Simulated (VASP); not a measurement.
# ZnPt (P4/mmm) in VASP: further runs

The runs below take ZnPt through single point, with r2SCAN.

All numbers are computed with VASP 6.6.1; they aren't measurements. Logs are shortened: lines on timing, memory, paths and dates and some standing lists are left out, and cuts for length are marked.

## Step 1: The cell of the first run

Symmetry: P4/mmm, No. 123, tetragonal system. Conventional cell: a = 2.855 Å, b = 2.855 Å, c = 3.472 Å, α = 90.00°, β = 90.00°, γ = 90.00°. Zn (site symmetry 4/mmm) has 8 Pt at 2.66 Å and 6 Zn at 2.85 to 3.47 Å within 3.5 Å. Pt (site symmetry 4/mmm) has 8 Zn at 2.66 Å and 6 Pt at 2.85 to 3.47 Å within 3.5 Å.

## Step 2: Single point, r2SCAN

POSCAR reads:

```
ZnPt
1.0
    2.8547648200      0.0000000000      0.0000000000
    0.0000000000      2.8547648200      0.0000000000
    0.0000000000      0.0000000000      3.4717349300
Zn Pt
1 1
Direct
    0.5000000000      0.5000000000      0.5000000000
    0.0000000000      0.0000000000      0.0000000000
```

INCAR.step1 reads:

```
SYSTEM = ZnPt
PREC     = Accurate       ! precision mode
ENCUT    = 520            ! plane-wave cutoff, eV
ISMEAR   = -1             ! smearing method
SIGMA    = 0.1            ! smearing width, eV
LREAL    = .FALSE.        ! projectors in reciprocal space
LASPH    = .TRUE.         ! aspherical terms in the spheres
NELM     = 60             ! most SCF steps
NBANDS   = 18             ! bands
GGA      = PE             ! functional
ALGO     = Normal         ! electronic algorithm
EDIFF    = 1E-4           ! SCF threshold, eV
LWAVE    = .TRUE.         ! write WAVECAR
LCHARG   = .FALSE.        ! write CHGCAR
```

INCAR.step2 reads:

```
SYSTEM = ZnPt
PREC     = Accurate       ! precision mode
ENCUT    = 520            ! plane-wave cutoff, eV
EDIFF    = 1E-7           ! SCF threshold, eV
ISMEAR   = -1             ! smearing method
SIGMA    = 0.1            ! smearing width, eV
LREAL    = .FALSE.        ! projectors in reciprocal space
LASPH    = .TRUE.         ! aspherical terms in the spheres
NELM     = 60             ! most SCF steps
ALGO     = Normal         ! electronic algorithm
ISIF     = 2              ! what is computed and relaxed
LWAVE    = .FALSE.        ! write WAVECAR
LCHARG   = .TRUE.         ! write CHGCAR
METAGGA  = R2SCAN         ! meta-GGA
LMIXTAU  = .TRUE.       
LELF     = .TRUE.         ! ELF
LVHAR    = .TRUE.       
NBANDS   = 18             ! bands
ISTART   = 1
```

KPOINTS reads:

```
Automatic mesh
0
G
  12 12 10
  0 0 0
```

Potentials or basis: VASP PAW PBE potentials, release 64 (Zn, Pt).

Command:

```console
cat potpaw_PBE.64/Zn/POTCAR potpaw_PBE.64/Pt/POTCAR > POTCAR
cp INCAR.step1 INCAR
mpirun -np 1 vasp_std > vasp.out
cp INCAR.step2 INCAR
mpirun -np 1 vasp_std > vasp.out
```

OUTCAR:

```text
SYSTEM = ZnPt
   PREC = Accurate
   ENCUT = 520
   EDIFF = 1E-7
   ISMEAR = -1
   LREAL = .FALSE.
   LASPH = .TRUE.
   NELM = 60
   ISIF = 2
   METAGGA = R2SCAN
   ISTART = 1

 ion  position               nearest neighbor table
   1  0.500  0.500  0.500-   2 2.66   2 2.66   2 2.66   2 2.66   2 2.66   2 2.66   2 2.66   2 2.66

   2  0.000  0.000  0.000-   1 2.66   1 2.66   1 2.66   1 2.66   1 2.66   1 2.66   1 2.66   1 2.66

  LATTYP: Found a simple tetragonal cell.
 ALAT       =     2.8547648200
 C/A-ratio  =     1.2161194175

  Lattice vectors:

 A1 = (   2.8547648200,   0.0000000000,   0.0000000000)
 A2 = (   0.0000000000,   2.8547648200,   0.0000000000)
 A3 = (   0.0000000000,   0.0000000000,   3.4717349300)

Analysis of symmetry for initial positions (statically):
=====================================================================
 Subroutine PRICEL returns:
 Original cell was already a primitive cell.

 Routine SETGRP: Setting up the symmetry group for a
 simple tetragonal supercell.

 Subroutine GETGRP returns: Found 16 space group operations
 (whereof 16 operations were pure point group operations)
 out of a pool of 16 trial point group operations.

The static configuration has the point symmetry D_4h.

Analysis of symmetry for dynamics (positions and initial velocities):
=====================================================================
 Subroutine PRICEL returns:
 Original cell was already a primitive cell.

 Routine SETGRP: Setting up the symmetry group for a
 simple tetragonal supercell.

 Subroutine GETGRP returns: Found 16 space group operations
 (whereof 16 operations were pure point group operations)
 out of a pool of 16 trial point group operations.

The dynamic configuration has the point symmetry D_4h.

 Subroutine INISYM returns: Found 16 space group operations
 (whereof 16 operations are pure point group operations),
 and found     1 'primitive' translations

----------------------------------------------------------------------------------------

                                     Primitive cell

  volume of cell :      28.2935

  direct lattice vectors                    reciprocal lattice vectors
     2.854764820  0.000000000  0.000000000     0.350291552  0.000000000  0.000000000
     0.000000000  2.854764820  0.000000000     0.000000000  0.350291552  0.000000000
     0.000000000  0.000000000  3.471734930     0.000000000  0.000000000  0.288040424

  length of vectors
     2.854764820  2.854764820  3.471734930     0.350291552  0.350291552  0.288040424

  position of ions in fractional coordinates (direct lattice)
     0.500000000  0.500000000  0.500000000
     0.000000000  0.000000000  0.000000000

  ion indices of the primitive-cell ions
   primitive index   ion index
                 1           1
                 2           2

----------------------------------------------------------------------------------------

 KPOINTS: Automatic mesh

Automatic generation of k-mesh.
 Grid dimensions read from file:
 generate k-points for:   12   12   10

 Generating k-lattice:

  Cartesian coordinates                     Fractional coordinates (reciprocal lattice)
     0.029190963  0.000000000  0.000000000     0.083333333  0.000000000  0.000000000
     0.000000000  0.029190963  0.000000000     0.000000000  0.083333333  0.000000000
     0.000000000  0.000000000  0.028804042     0.000000000  0.000000000  0.100000000

  Length of vectors
     0.029190963  0.029190963  0.028804042

  Shift w.r.t. Gamma in fractional coordinates (k-lattice)
     0.000000000  0.000000000  0.000000000

 Subroutine IBZKPT returns following result:
 ===========================================

 Found    168 irreducible k-points:

 Following reciprocal coordinates:
            Coordinates               Weight
  0.000000  0.000000  0.000000      1.000000
  0.083333  0.000000  0.000000      4.000000
  0.166667  0.000000  0.000000      4.000000
  0.250000  0.000000  0.000000      4.000000
  0.333333  0.000000  0.000000      4.000000
  0.416667  0.000000  0.000000      4.000000
[... 16 lines left out ...]
  0.333333  0.333333  0.000000      4.000000
  0.416667  0.333333  0.000000      8.000000
 [... further k-points ...]
   k-points           NKPTS =    168   k-points in BZ     NKDIM =    168   number of bands    NBANDS=     18
   number of dos      NEDOS =    301   number of ions     NIONS =      2
   total plane-waves  NPLWV =  16128
   dimension x,y,z NGX =    24 NGY =   24 NGZ =   28
   dimension x,y,z NGXF=    48 NGYF=   48 NGZF=   56
   ions per type =               1   1
   NGX,Y,Z   is equivalent  to a cutoff of  13.98, 13.98, 13.41 a.u.
   NGXF,Y,Z  is equivalent  to a cutoff of  27.95, 27.95, 26.82 a.u.
 SYSTEM =  ZnPt
   PREC   = accura    normal or accurate (medium, high low for compatibility)
   ISTART =      1    job   : 0-new  1-cont  2-samecut
   ICHARG =      0    charge: 1-file 2-atom 10-const
   ISPIN  =      1    spin polarized calculation?
   LNONCOLLINEAR =      F non collinear calculations
   LSORBIT =      F    spin-orbit coupling
   LASPH  =      T    aspherical Exc in radial PAW
   ENCUT  =  520.0 eV  38.22 Ry    6.18 a.u.   5.31  5.31  6.46*2*pi/ulx,y,z
   NELM   =     60;   NELMIN=  2; NELMDL=  0     # of ELM steps
   EDIFF  = 0.1E-06   stopping-criterion for ELM
   LREAL  =      F    real-space projection
   EDIFFG = 0.1E-05   stopping-criterion for IOM
   NSW    =      0    number of steps for IOM
   IBRION =     -1    ionic relax: 0-MD 1-quasi-New 2-CG
   NFREE  =      0    steps in history (QN), initial steepest desc. (CG)
   ISIF   =      2    stress and relaxation
   ISYM   =      2    0-nonsym 1-usesym 2-fastsym
   POTIM  = 0.5000    time-step for ionic-motion
   TEBEG  =    0.0;   TEEND  =   0.0 temperature during run
   PSTRESS=    0.0 pullay stress
   NELECT =      22.0000    total number of electrons
   NUPDOWN=      -1.0000    fix difference up-down
   EMIN   =  10.00;   EMAX   =-10.00  energy-range for DOS
   EFERMI =   0.00;   METHOD = LEGACY
   ISMEAR =    -1;   SIGMA  =   0.10  broadening in eV -4-tet -1-fermi 0-gaus
   EFERMI_NEDOS =   21; number of points for ismear=-14 and -15
   IALGO  =     38    algorithm
   IMIX   =      4    mixing-type and parameters
     AMIX     =   0.40;   BMIX     =  1.00
     AMIX_MAG =   1.60;   BMIX_MAG =  1.00
  volume/ion in A,a.u.               =      14.15        95.47
  Fermi-wavevector in a.u.,A,eV,Ry     =   1.505405  2.844803 30.834119  2.266244
  Thomas-Fermi vector in A             =   2.616258
   LORBIT       =      0    0 simple, 1 ext, 2 COOP (PROOUT), +10 PAW based schemes
   METAGGA = R2SCAN    functional components
   LHFCALC =     F    Hartree Fock is set to
   AEXX    =    0.0000 exact exchange contribution
   IVDW    =     0    specifies the selected vdW correction
   LEPSILON=     F    determine dielectric tensor
   LRPA    =     F    only Hartree local field effects (RPA)
 non-spin polarized calculation
  energy-cutoff  :      520.00
  volume of cell :       28.29
 maximum number of plane-waves:       776
 NGX is ok and might be reduce to    24
   NGX = 11   NGY = 11   NGZ = 13

 number of electron      22.0000012 magnetization

 Free energy of the ion-electron system (eV)
  ---------------------------------------------------
  ext. energy  EPLUGINS =         0.00000000
  ---------------------------------------------------
  free energy    TOTEN  =       -61.66150860 eV

  energy without entropy =      -61.64776825  energy(sigma->0) =      -61.65463843

 E-fermi :   7.4602     XC(G=0): -14.0669

 val. band max:        7.4307375920   @ k =   0.5000   0.4167   0.1000
 cond. band min:       7.5031379688   @ k =   0.4167   0.4167   0.2000
 fundamental gap:      0.0724003768
 Fermi energy:         7.4601899325

 k-point     1 :       0.0000    0.0000    0.0000
  band No.  band energies     occupation
      1      -3.4437      2.00000
      2      -0.6636      2.00000
      3      -0.6216      2.00000
      4       0.1787      2.00000
      5       0.1787      2.00000
      6       0.4106      2.00000
[... 10 lines left out ...]
     17      23.8826      0.00000
     18      25.7471      0.00000

 k-point     2 :       0.0833    0.0000    0.0000
  band No.  band energies     occupation
      1      -3.2825      2.00000
      2      -0.6194      2.00000
      3      -0.5770      2.00000
      4       0.1646      2.00000
      5       0.1916      2.00000
      6       0.3969      2.00000
[... 10 lines left out ...]
     17      24.8443      0.00000
     18      25.8331      0.00000

 k-point     3 :       0.1667    0.0000    0.0000
  band No.  band energies     occupation
      1      -2.8127      2.00000
      2      -0.5240      2.00000
      3      -0.4320      2.00000
      4       0.1273      2.00000
      5       0.2273      2.00000
      6       0.3599      2.00000
[... 10 lines left out ...]
     17      25.7428      0.00000
     18      27.4701      0.00000

 k-point     4 :       0.2500    0.0000    0.0000
  band No.  band energies     occupation
      1      -2.0777      2.00000
      2      -0.3999      2.00000
      3      -0.2292      2.00000
      4       0.0789      2.00000
      5       0.2766      2.00000
      6       0.3103      2.00000
[... 10 lines left out ...]
     17      24.6495      0.00000
     18      27.0252      0.00000

 k-point     5 :       0.3333    0.0000    0.0000
  band No.  band energies     occupation
      1      -1.1684      2.00000
      2      -0.2655      2.00000
      3      -0.0230      2.00000
      4       0.0340      2.00000
      5       0.2618      2.00000
      6       0.3268      2.00000
[... 10 lines left out ...]
     17      22.8458      0.00000
     18      25.3073      0.00000

 k-point     6 :       0.4167    0.0000    0.0000
  band No.  band energies     occupation
      1      -0.3848      2.00000
      2      -0.0899      2.00000
      3       0.0038      2.00000
      4       0.2034      2.00000
      5       0.2271      2.00000
      6       0.3640      2.00000
[... 307 lines left out ...]
 k-point    21 :       0.4167    0.2500    0.0000
  band No.  band energies     occupation
      1      -0.5365      2.00000
      2      -0.2545      2.00000
      3      -0.2410      2.00000
      4      -0.0843      2.00000
      5       0.2245      2.00000
      6       1.6455      2.00000
[... 10 lines left out ...]
     17      21.0121      0.00000
     18      22.5592      0.00000

 k-point    22 :       0.5000    0.2500    0.0000
  band No.  band energies     occupation
      1      -0.4986      2.00000
      2      -0.2638      2.00000
      3      -0.2415      2.00000
      4      -0.1356      2.00000
      5       0.2508      2.00000
      6       2.2858      2.00000
[... 10 lines left out ...]
     17      20.1050      0.00000
     18      22.3000      0.00000

 k-point    23 :       0.3333    0.3333    0.0000
  band No.  band energies     occupation
      1      -0.6637      2.00000
      2      -0.3314      2.00000
      3      -0.3089      2.00000
      4      -0.1327      2.00000
      5       0.3308      2.00000
      6       1.4731      2.00000
[... 10 lines left out ...]
     17      22.0565      0.00000
     18      22.4049      0.00000

 k-point    24 :       0.4167    0.3333    0.0000
  band No.  band energies     occupation
      1      -0.6727      2.00000
      2      -0.4155      2.00000
      3      -0.3626      2.00000
      4      -0.2620      2.00000
      5       0.4466      2.00000
      6       1.9511      2.00000
[... 10 lines left out ...]
     17      21.6056      0.00000
     18      21.6942      0.00000

 [... further k-points ...]

------------------------ aborting loop because EDIFF is reached ----------------------------------------

  FORCE on cell =-STRESS in cart. coord.  units (eV):
  Direction    XX          YY          ZZ          XY          YZ          ZX
  --------------------------------------------------------------------------------------
  -------------------------------------------------------------------------------------
  Total        0.1418034      0.1418034      0.2203933      0.0000000      0.0000000      0.0000000
  in kB        8.0298964      8.0298964     12.4802042      0.0000000      0.0000000      0.0000000
  external PRESSURE =       9.5133324 kB  Pullay stress =       0.0000000 kB

 VOLUME and BASIS-vectors are now :
 -----------------------------------------------------------------------------
  energy-cutoff  :      520.00
  volume of cell :       28.29
      direct lattice vectors                 reciprocal lattice vectors
     2.854764820  0.000000000  0.000000000     0.350291552  0.000000000  0.000000000
     0.000000000  2.854764820  0.000000000     0.000000000  0.350291552  0.000000000
     0.000000000  0.000000000  3.471734930     0.000000000  0.000000000  0.288040424

 POSITION                                       TOTAL-FORCE (eV/Angst)
 -----------------------------------------------------------------------------------
      1.42738      1.42738      1.73587         0.000000      0.000000      0.000000
      0.00000      0.00000      0.00000         0.000000      0.000000      0.000000
 -----------------------------------------------------------------------------------
    total drift:                                0.000000      0.000000     -0.000000

  FREE ENERGIE OF THE ION-ELECTRON SYSTEM (eV)
  ---------------------------------------------------
  free  energy   TOTEN  =       -61.6615086039 eV

  energy  without entropy=      -61.6477682462  energy(sigma->0) =      -61.65463843
```

Run time: 4.9 min. Hardware: 1 thread of Intel Xeon 8259CL, shared host; peak memory 0.19 GiB.

What came out:

| Quantity | Value |
| --- | --- |
| Free energy | -61.6615 eV |
| Pressure | 1.0 GPa |
| Band gap on the k mesh | zero (bands 11 and 12 overlap by 5.11 eV) |

Stress tensor (GPa, compression positive):
```
0.80 0.00 0.00
0.00 0.80 0.00
0.00 0.00 1.25
```

Caveat: the PAW data sets were made with another functional, which shifts forces and pressure a little; spin-orbit coupling is left out, which moves the levels of the heavy elements.

[end of part 1 of 2]

The gap in the log of VASP goes by the Fermi energy; the results here count the filled bands.